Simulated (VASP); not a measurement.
A run of VASP 6.6.1 is set up as follows.

POSCAR

```
TiAs
1.0
    3.6801875022      0.0000000000      0.0000000000
   -1.8400937511      3.1871358676      0.0000000000
    0.0000000000      0.0000000000      6.0236670400
As Ti
2 2
Direct
    0.3333333333      0.6666666667      0.2500000000
    0.6666666667      0.3333333333      0.7500000000
    0.0000000000      0.0000000000      0.0000000000
    0.0000000000      0.0000000000      0.5000000000
```

Contents of INCAR.step1:

```
SYSTEM = TiAs
  ALGO = Normal
  EDIFF = 1E-8
  EDIFFG = -0.002
  ENCUT = 600
  GGA = PS
  IBRION = 2
  ISIF = 3
  ISMEAR = -1
  LASPH = .TRUE.
  LCHARG = .FALSE.
  LREAL = .FALSE.
  LWAVE = .FALSE.
  NELM = 60
  NSW = 40
  PREC = Accurate
  SIGMA = 0.05
```

File INCAR.step2:

```
SYSTEM = TiAs
  ALGO = Normal
  EDIFF = 1E-8
  ENCUT = 600
  GGA = PS
  IBRION = 8
  ISIF = 2
  ISMEAR = -1
  LASPH = .TRUE.
  LCHARG = .FALSE.
  LREAL = .FALSE.
  LWAVE = .FALSE.
  NELM = 60
  NSW = 1
  PREC = Accurate
  SIGMA = 0.05
```

Contents of KPOINTS:

```
k-points
0
G
  6 6 4
  0 0 0
```

Potentials or basis: VASP PAW PBE potentials, release 64 (As, Ti_sv).

The run is started by

```sh
$ cat potpaw_PBE.64/As/POTCAR potpaw_PBE.64/Ti_sv/POTCAR > POTCAR
$ cp INCAR.step1 INCAR
$ mpirun -np 1 vasp_std > vasp.out
$ cp CONTCAR POSCAR
$ cp INCAR.step2 INCAR
$ mpirun -np 1 vasp_std > vasp.out
```

Question: Predict the highest phonon frequency at Γ, LO-TO splitting left out.

Answer: 280 cm⁻¹.

Question: Estimate the relaxed cell.

Answer: a = 3.613 Å, b = 3.613 Å, c = 6.062 Å, α = 90.00°, β = 90.00°, γ = 120.00°.

Question: Predict the relaxed volume.

Answer: 17.14 Å³/atom.

Final structure:
```
CELL_PARAMETERS angstrom
3.61326 0.00000 0.00000
-1.80663 3.12917 0.00000
0.00000 0.00000 6.06242
ATOMIC_POSITIONS crystal
As 0.33333 0.66667 0.25000
As 0.66667 0.33333 0.75000
Ti 0.00000 0.00000 0.00000
Ti 0.00000 0.00000 0.50000
```

Caveat: the PAW data sets were made with another functional, which shifts forces and pressure a little.

Cost: the PBEsol phonon run behind this took 9.3 min of wall time on one MPI rank of Intel Xeon 6975P-C (Granite Rapids). The host was shared with other jobs, which can slow a run.
